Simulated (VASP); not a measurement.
# RbSbO3 (Pm-3m) in VASP: notebook, part 2 of 2

VASP 6.6.1. The steps go on from the part before.

## (4) Single point, r2SCAN

This run uses another cell than the first one, of 13.42 Å³/atom, 1.043 times its volume.

POSCAR

```
RbSbO3
1.0
    4.0630858842      0.0000000000      0.0000000000
    0.0000000000      4.0630858842      0.0000000000
    0.0000000000      0.0000000000      4.0630858842
Rb Sb O
1 1 3
Direct
    0.0000000000      0.0000000000      0.0000000000
    0.5000000000      0.5000000000      0.5000000000
    0.5000000000      0.5000000000      0.0000000000
    0.5000000000      0.0000000000      0.5000000000
    0.0000000000      0.5000000000      0.5000000000
```

INCAR.step1

```
  PREC = Accurate
  ENCUT = 520
  ISMEAR = 1
  SIGMA = 0.15
  LREAL = F
  LASPH = T
  NELM = 80
  NBANDS = 24
  GGA = PE
  ALGO = Normal
  EDIFF = 1E-4
  LWAVE = T
  LCHARG = F
```

INCAR.step2

```
  PREC = Accurate
  ENCUT = 520
  EDIFF = 1E-6
  ISMEAR = 1
  SIGMA = 0.15
  LREAL = F
  LASPH = T
  NELM = 80
  ALGO = Normal
  ISIF = 2
  LWAVE = F
  LCHARG = T
  METAGGA = R2SCAN
  LMIXTAU = T
  LELF = T
  LVHAR = T
  NBANDS = 24
  ISTART = 1
```

KPOINTS

```
regular mesh
0
Gamma
  4 4 4
```

Potentials or basis: VASP PAW PBE potentials, release 64 (Rb_sv, Sb, O).

Launch:

```sh
cat potpaw_PBE.64/Rb_sv/POTCAR potpaw_PBE.64/Sb/POTCAR potpaw_PBE.64/O/POTCAR > POTCAR
cp INCAR.step1 INCAR
mpirun -np 1 vasp_std > vasp.out
cp INCAR.step2 INCAR
mpirun -np 1 vasp_std > vasp.out
```

OUTCAR:

```text
PREC = Accurate
   ENCUT = 520
   EDIFF = 1E-6
   ISMEAR = 1
   LREAL = F
   LASPH = T
   NELM = 80
   ISIF = 2
   METAGGA = R2SCAN
   ISTART = 1

 ion  position               nearest neighbor table
   1  0.000  0.000  0.000-   3 2.87   4 2.87   5 2.87   4 2.87   5 2.87   3 2.87   5 2.87   5 2.87
                             3 2.87   4 2.87   4 2.87   3 2.87   2 3.52   2 3.52   2 3.52   2 3.52
   2  0.500  0.500  0.500-   3 2.03   4 2.03   5 2.03   3 2.03   4 2.03   5 2.03   1 3.52   1 3.52
                             1 3.52   1 3.52   1 3.52   1 3.52   1 3.52   1 3.52
   3  0.500  0.500  0.000-   2 2.03   2 2.03   1 2.87   1 2.87   1 2.87   1 2.87
   4  0.500  0.000  0.500-   2 2.03   2 2.03   1 2.87   1 2.87   1 2.87   1 2.87
   5  0.000  0.500  0.500-   2 2.03   2 2.03   1 2.87   1 2.87   1 2.87   1 2.87

  LATTYP: Found a simple cubic cell.
 ALAT       =     4.0630858842

  Lattice vectors:

 A1 = (   4.0630858842,   0.0000000000,   0.0000000000)
 A2 = (   0.0000000000,   4.0630858842,   0.0000000000)
 A3 = (   0.0000000000,   0.0000000000,   4.0630858842)

Analysis of symmetry for initial positions (statically):
=====================================================================
 Subroutine PRICEL returns:
 Original cell was already a primitive cell.

 Routine SETGRP: Setting up the symmetry group for a
 simple cubic supercell.

 Subroutine GETGRP returns: Found 48 space group operations
 (whereof 48 operations were pure point group operations)
 out of a pool of 48 trial point group operations.

The static configuration has the point symmetry O_h .

Analysis of symmetry for dynamics (positions and initial velocities):
=====================================================================
 Subroutine PRICEL returns:
 Original cell was already a primitive cell.

 Routine SETGRP: Setting up the symmetry group for a
 simple cubic supercell.

 Subroutine GETGRP returns: Found 48 space group operations
 (whereof 48 operations were pure point group operations)
 out of a pool of 48 trial point group operations.

The dynamic configuration has the point symmetry O_h .

 Subroutine INISYM returns: Found 48 space group operations
 (whereof 48 operations are pure point group operations),
 and found     1 'primitive' translations

----------------------------------------------------------------------------------------

                                     Primitive cell

  volume of cell :      67.0761

  direct lattice vectors                    reciprocal lattice vectors
     4.063085884  0.000000000  0.000000000     0.246118352  0.000000000  0.000000000
     0.000000000  4.063085884  0.000000000     0.000000000  0.246118352  0.000000000
     0.000000000  0.000000000  4.063085884     0.000000000  0.000000000  0.246118352

  length of vectors
     4.063085884  4.063085884  4.063085884     0.246118352  0.246118352  0.246118352

  position of ions in fractional coordinates (direct lattice)
     0.000000000  0.000000000  0.000000000
     0.500000000  0.500000000  0.500000000
     0.500000000  0.500000000  0.000000000
     0.500000000  0.000000000  0.500000000
     0.000000000  0.500000000  0.500000000

  ion indices of the primitive-cell ions
   primitive index   ion index
                 1           1
[... 33 lines left out ...]
  0.000000  0.000000  0.000000      1.000000
  0.250000  0.000000  0.000000      6.000000
  0.500000  0.000000  0.000000      3.000000
  0.250000  0.250000  0.000000     12.000000
  0.500000  0.250000  0.000000     12.000000
  0.500000  0.500000  0.000000      3.000000
  0.250000  0.250000  0.250000      8.000000
  0.500000  0.250000  0.250000     12.000000
  0.500000  0.500000  0.250000      6.000000
  0.500000  0.500000  0.500000      1.000000
   k-points           NKPTS =     10   k-points in BZ     NKDIM =     10   number of bands    NBANDS=     24
   number of dos      NEDOS =    301   number of ions     NIONS =      5
   total plane-waves  NPLWV =  27000
   dimension x,y,z NGX =    30 NGY =   30 NGZ =   30
   dimension x,y,z NGXF=    60 NGYF=   60 NGZF=   60
   ions per type =               1   1   3
   NGX,Y,Z   is equivalent  to a cutoff of  12.27, 12.27, 12.27 a.u.
   NGXF,Y,Z  is equivalent  to a cutoff of  24.55, 24.55, 24.55 a.u.
 SYSTEM =  unknown system
   PREC   = accura    normal or accurate (medium, high low for compatibility)
   ISTART =      1    job   : 0-new  1-cont  2-samecut
   ICHARG =      0    charge: 1-file 2-atom 10-const
   ISPIN  =      1    spin polarized calculation?
   LNONCOLLINEAR =      F non collinear calculations
   LSORBIT =      F    spin-orbit coupling
   LASPH  =      T    aspherical Exc in radial PAW
   ENCUT  =  520.0 eV  38.22 Ry    6.18 a.u.   7.55  7.55  7.55*2*pi/ulx,y,z
   NELM   =     80;   NELMIN=  2; NELMDL=  0     # of ELM steps
   EDIFF  = 0.1E-05   stopping-criterion for ELM
   LREAL  =      F    real-space projection
   EDIFFG = 0.1E-04   stopping-criterion for IOM
   NSW    =      0    number of steps for IOM
   IBRION =     -1    ionic relax: 0-MD 1-quasi-New 2-CG
   NFREE  =      0    steps in history (QN), initial steepest desc. (CG)
   ISIF   =      2    stress and relaxation
   ISYM   =      2    0-nonsym 1-usesym 2-fastsym
   POTIM  = 0.5000    time-step for ionic-motion
   TEBEG  =    0.0;   TEEND  =   0.0 temperature during run
   PSTRESS=    0.0 pullay stress
   NELECT =      32.0000    total number of electrons
   NUPDOWN=      -1.0000    fix difference up-down
   EMIN   =  10.00;   EMAX   =-10.00  energy-range for DOS
   EFERMI =   0.00;   METHOD = LEGACY
   ISMEAR =     1;   SIGMA  =   0.15  broadening in eV -4-tet -1-fermi 0-gaus
   EFERMI_NEDOS =   21; number of points for ismear=-14 and -15
   IALGO  =     38    algorithm
   IMIX   =      4    mixing-type and parameters
     AMIX     =   0.40;   BMIX     =  1.00
     AMIX_MAG =   1.60;   BMIX_MAG =  1.00
  volume/ion in A,a.u.               =      13.42        90.53
  Fermi-wavevector in a.u.,A,eV,Ry     =   1.279191  2.417321 22.263626  1.636330
  Thomas-Fermi vector in A             =   2.411691
   LORBIT       =      0    0 simple, 1 ext, 2 COOP (PROOUT), +10 PAW based schemes
   METAGGA = R2SCAN    functional components
   LHFCALC =     F    Hartree Fock is set to
   AEXX    =    0.0000 exact exchange contribution
   IVDW    =     0    specifies the selected vdW correction
   LEPSILON=     F    determine dielectric tensor
   LRPA    =     F    only Hartree local field effects (RPA)
 non-spin polarized calculation
 Methfessel and Paxton  Order N= 1 SIGMA  =   0.15
  energy-cutoff  :      520.00
  volume of cell :       67.08
 maximum number of plane-waves:      1856
   NGX = 15   NGY = 15   NGZ = 15

 number of electron      31.9999977 magnetization

 Free energy of the ion-electron system (eV)
  ---------------------------------------------------
  ext. energy  EPLUGINS =         0.00000000
  ---------------------------------------------------
  free energy    TOTEN  =       -65.62437916 eV

  energy without entropy =      -65.62283481  energy(sigma->0) =      -65.62386437

 E-fermi :   3.4130     XC(G=0): -11.3236

 val. band max:        3.3422031796   @ k =   0.5000   0.5000   0.5000
 cond. band min:       4.4651439231   @ k =   0.2500   0.0000   0.0000
 fundamental gap:      1.1229407434
 Fermi energy:         3.4129706117

 k-point     1 :       0.0000    0.0000    0.0000
  band No.  band energies     occupation
      1     -20.9208      2.00000
      2     -16.1817      2.00000
      3     -13.6880      2.00000
      4     -13.6880      2.00000
      5      -4.8703      2.00000
      6      -4.8703      2.00000
[... 259 lines left out ...]
     23      15.9631      0.00000
     24      16.1148      0.00000

------------------------ aborting loop because EDIFF is reached ----------------------------------------

  FORCE on cell =-STRESS in cart. coord.  units (eV):
  Direction    XX          YY          ZZ          XY          YZ          ZX
  --------------------------------------------------------------------------------------
  -------------------------------------------------------------------------------------
  Total       -1.6736306     -1.6736306     -1.6736306      0.0000000      0.0000000     -0.0000000
  in kB      -39.9762631    -39.9762631    -39.9762631      0.0000000      0.0000000     -0.0000000
  external PRESSURE =     -39.9762631 kB  Pullay stress =       0.0000000 kB

 VOLUME and BASIS-vectors are now :
 -----------------------------------------------------------------------------
  energy-cutoff  :      520.00
  volume of cell :       67.08
      direct lattice vectors                 reciprocal lattice vectors
     4.063085884  0.000000000  0.000000000     0.246118352  0.000000000  0.000000000
     0.000000000  4.063085884  0.000000000     0.000000000  0.246118352  0.000000000
     0.000000000  0.000000000  4.063085884     0.000000000  0.000000000  0.246118352

 POSITION                                       TOTAL-FORCE (eV/Angst)
 -----------------------------------------------------------------------------------
      0.00000      0.00000      0.00000         0.000000      0.000000      0.000000
      2.03154      2.03154      2.03154         0.000000      0.000000      0.000000
      2.03154      2.03154      0.00000         0.000000      0.000000      0.000000
      2.03154      0.00000      2.03154         0.000000      0.000000      0.000000
      0.00000      2.03154      2.03154         0.000000      0.000000      0.000000
 -----------------------------------------------------------------------------------
    total drift:                                0.000000      0.000000     -0.000000

  FREE ENERGIE OF THE ION-ELECTRON SYSTEM (eV)
  ---------------------------------------------------
  free  energy   TOTEN  =       -65.6243791575 eV

  energy  without entropy=      -65.6228348062  energy(sigma->0) =      -65.62386437
```

It took 79 s on 1 thread of AMD EPYC 7R43 (Zen 3), shared host; peak memory 0.14 GiB.

Results:

```
Free energy            : -65.6244 eV
Pressure               : -4.0 GPa
Band gap on the k mesh : zero (band 16 reaches 3.34 eV, above the bottom of band 17 at 2.64 eV)
```

Caveat: the k points lie up to 0.39 Å⁻¹ apart; the PAW data sets were made with another functional, which shifts forces and pressure a little; spin-orbit coupling is left out, which moves the levels of the heavy elements.

## (5) Single point, r2SCAN

This run uses another cell than the first one, of 13.69 Å³/atom, 1.064 times its volume.

Changes to POSCAR since step 4:

```diff
@@ -2,5 +2,5 @@
 1.0
-    4.0630858842      0.0000000000      0.0000000000
-    0.0000000000      4.0630858842      0.0000000000
-    0.0000000000      0.0000000000      4.0630858842
+    4.0905400000      0.0000000000      0.0000000000
+    0.0000000000      4.0905400000      0.0000000000
+    0.0000000000      0.0000000000      4.0905400000
 Rb Sb O
```

INCAR.step1

```
  PREC = Accurate
  ENCUT = 520
  ISMEAR = 1
  SIGMA = 0.15
  LREAL = False
  LASPH = True
  NELM = 100
  NBANDS = 24
  GGA = PE
  ALGO = Normal
  EDIFF = 1E-4
  LWAVE = True
  LCHARG = False
```

INCAR.step2

```
  PREC = Accurate
  ENCUT = 520
  EDIFF = 1E-7
  ISMEAR = 1
  SIGMA = 0.15
  LREAL = False
  LASPH = True
  NELM = 100
  ALGO = Normal
  ISIF = 2
  LWAVE = False
  LCHARG = False
  METAGGA = R2SCAN
  LMIXTAU = True
  NBANDS = 24
  ISTART = 1
```

KPOINTS is that of step 4.

Potentials or basis: VASP PAW PBE potentials, release 64 (Rb_sv, Sb, O).

Launch:

```sh
cat potpaw_PBE.64/Rb_sv/POTCAR potpaw_PBE.64/Sb/POTCAR potpaw_PBE.64/O/POTCAR > POTCAR
cp INCAR.step1 INCAR
mpirun -np 1 vasp_std > vasp.out
cp INCAR.step2 INCAR
mpirun -np 1 vasp_std > vasp.out
```

OUTCAR:

```text
PREC = Accurate
   ENCUT = 520
   EDIFF = 1E-7
   ISMEAR = 1
   LREAL = False
   LASPH = True
   NELM = 100
   ISIF = 2
   METAGGA = R2SCAN
   ISTART = 1

 ion  position               nearest neighbor table
   1  0.000  0.000  0.000-   3 2.89   4 2.89   5 2.89   4 2.89   5 2.89   3 2.89   5 2.89   5 2.89
                             3 2.89   4 2.89   4 2.89   3 2.89   2 3.54   2 3.54   2 3.54   2 3.54
   2  0.500  0.500  0.500-   3 2.05   4 2.05   5 2.05   3 2.05   4 2.05   5 2.05   1 3.54   1 3.54
                             1 3.54   1 3.54   1 3.54   1 3.54   1 3.54   1 3.54
[... 460 lines left out ...]
  -------------------------------------------------------------------------------------
  Total       -2.8264341     -2.8264341     -2.8264341     -0.0000000      0.0000000      0.0000000
  in kB      -66.1618317    -66.1618317    -66.1618317     -0.0000000      0.0000000      0.0000000
  external PRESSURE =     -66.1618317 kB  Pullay stress =       0.0000000 kB

 VOLUME and BASIS-vectors are now :
 -----------------------------------------------------------------------------
  energy-cutoff  :      520.00
  volume of cell :       68.45
      direct lattice vectors                 reciprocal lattice vectors
     4.090540000  0.000000000  0.000000000     0.244466501  0.000000000  0.000000000
     0.000000000  4.090540000  0.000000000     0.000000000  0.244466501  0.000000000
     0.000000000  0.000000000  4.090540000     0.000000000  0.000000000  0.244466501

 POSITION                                       TOTAL-FORCE (eV/Angst)
 -----------------------------------------------------------------------------------
      0.00000      0.00000      0.00000         0.000000      0.000000      0.000000
      2.04527      2.04527      2.04527         0.000000      0.000000      0.000000
      2.04527      2.04527      0.00000         0.000000      0.000000      0.000000
      2.04527      0.00000      2.04527         0.000000      0.000000      0.000000
      0.00000      2.04527      2.04527         0.000000      0.000000      0.000000
 -----------------------------------------------------------------------------------
    total drift:                                0.000000      0.000000     -0.000000

  FREE ENERGIE OF THE ION-ELECTRON SYSTEM (eV)
  ---------------------------------------------------
  free  energy   TOTEN  =       -65.5801823755 eV

  energy  without entropy=      -65.5786352322  energy(sigma->0) =      -65.57966666
```

OUTCAR.step1:

```text
PREC = Accurate
   ENCUT = 520
   ISMEAR = 1
   LREAL = False
   LASPH = True
[... 486 lines left out ...]
      2.04527      2.04527      2.04527         0.000000      0.000000      0.000000
      2.04527      2.04527      0.00000         0.000000      0.000000      0.000000
      2.04527      0.00000      2.04527         0.000000      0.000000      0.000000
      0.00000      2.04527      2.04527         0.000000      0.000000      0.000000
 -----------------------------------------------------------------------------------
    total drift:                                0.000000      0.000000     -0.000000

  FREE ENERGIE OF THE ION-ELECTRON SYSTEM (eV)
  ---------------------------------------------------
  free  energy   TOTEN  =       -26.8464824133 eV

  energy  without entropy=      -26.8449472370  energy(sigma->0) =      -26.84597069
```

Wall time 1.7 min (1 thread of AMD EPYC 7R43 (Zen 3), shared host); peak memory 0.14 GiB.

Results:

```yaml
Free_energy: -65.5802 eV
Pressure: -6.6 GPa
Band_gap_on_the_k_mesh: zero (band 16 reaches 3.16 eV, above the bottom of band 17 at 2.46 eV)
```

Levels at points of the mesh, in eV from the Fermi level:
```csv
k point,band 12,band 13,band 14,band 15,band 16,band 17,band 18,band 19,band 20,band 21
"(0.00, 0.00, 0.00)",-1.10,-1.10,-1.10,-0.77,-0.77,-0.77,8.50,8.50,8.87,10.22
"(0.50, 0.00, 0.00)",-1.51,-1.23,-1.23,-1.18,-1.18,3.17,8.49,10.11,10.68,10.76
"(0.50, 0.50, 0.00)",-1.64,-1.64,-1.38,-1.38,-0.11,5.65,7.38,7.38,10.23,11.18
"(0.50, 0.50, 0.50)",-1.85,-1.85,-0.07,-0.07,-0.07,5.66,5.66,5.66,7.91,12.42
```

Caveat: the k points lie up to 0.38 Å⁻¹ apart; the PAW data sets were made with another functional, which shifts forces and pressure a little; spin-orbit coupling is left out, which moves the levels of the heavy elements.

## (6) Single point, r2SCAN

This run uses another cell than the first one, of 13.96 Å³/atom, 1.085 times its volume.

Changes to POSCAR since step 5:

```diff
@@ -2,5 +2,5 @@
 1.0
-    4.0905400000      0.0000000000      0.0000000000
-    0.0000000000      4.0905400000      0.0000000000
-    0.0000000000      0.0000000000      4.0905400000
+    4.1176304584      0.0000000000      0.0000000000
+    0.0000000000      4.1176304584      0.0000000000
+    0.0000000000      0.0000000000      4.1176304584
 Rb Sb O
```

INCAR.step1

```
PREC = Accurate
ENCUT = 520
ISMEAR = 1
SIGMA = 0.15
LREAL = F
LASPH = T
NELM = 60
NBANDS = 24
GGA = PE
ALGO = Normal
EDIFF = 1E-4
LWAVE = T
LCHARG = F
```

INCAR.step2

```
PREC = Accurate
ENCUT = 520
EDIFF = 1E-6
ISMEAR = 1
SIGMA = 0.15
LREAL = F
LASPH = T
NELM = 60
ALGO = Normal
ISIF = 2
LWAVE = F
LCHARG = F
METAGGA = R2SCAN
LMIXTAU = T
NBANDS = 24
ISTART = 1
```

KPOINTS

```
Automatic mesh
0
Gamma
  4 4 4
```

Potentials or basis: VASP PAW PBE potentials, release 64 (Rb_sv, Sb, O).

Launch:

```sh
cat potpaw_PBE.64/Rb_sv/POTCAR potpaw_PBE.64/Sb/POTCAR potpaw_PBE.64/O/POTCAR > POTCAR
cp INCAR.step1 INCAR
mpirun -np 1 vasp_std > vasp.out
cp INCAR.step2 INCAR
mpirun -np 1 vasp_std > vasp.out
```

Run time: 1.7 min. Hardware: 1 thread of AMD EPYC 7R43 (Zen 3), shared host; peak memory 0.15 GiB.

It converged, with:

```
Free energy            : -65.5153 eV
Pressure               : -8.9 GPa
Band gap on the k mesh : zero (band 16 reaches 2.98 eV, above the bottom of band 17 at 2.28 eV)
```

Levels at points of the mesh, in eV from the Fermi level:
```
           k point  band 13  band 14  band 15  band 16  band 17  band 18  band 19  band 20
(0.00, 0.00, 0.00)    -1.07    -1.07    -0.77    -0.77    -0.77     8.49     8.49     8.73
(0.50, 0.00, 0.00)    -1.19    -1.19    -1.17    -1.17     2.96     8.24    10.05    10.57
(0.50, 0.50, 0.00)    -1.60    -1.37    -1.37    -0.11     5.39     7.17     7.17    10.06
(0.50, 0.50, 0.50)    -1.85    -0.07    -0.07    -0.07     5.50     5.50     5.50     7.60
```

Caveat: the k points lie up to 0.38 Å⁻¹ apart; the PAW data sets were made with another functional, which shifts forces and pressure a little; spin-orbit coupling is left out, which moves the levels of the heavy elements.

## (7) Overview

| cell | gap on the mesh (eV) | pressure (GPa) |
| --- | --- | --- |
| a = 4.007 Å, 5 atoms | none | 2.4 |
| a = 4.035 Å, 5 atoms | none | -1.0 |
| a = 4.063 Å, 5 atoms | none | -4.0 |
| a = 4.091 Å, 5 atoms | none | -6.6 |
| a = 4.118 Å, 5 atoms | none | -8.9 |

Alike in all rows: task single point; level r2SCAN; potentials or basis VASP PAW PBE potentials, release 64 (Rb_sv, Sb, O); no spin polarisation; k mesh 4 × 4 × 4; cutoff (eV) 520; smearing methfessel-paxton 0.15 eV.

Caveats: all runs use coarse meshes; the PAW data sets were made with another functional, which shifts forces and pressure a little; spin-orbit coupling is left out, which moves the levels of the heavy elements.

Absolute energies hang on the potentials; compare differences alone.
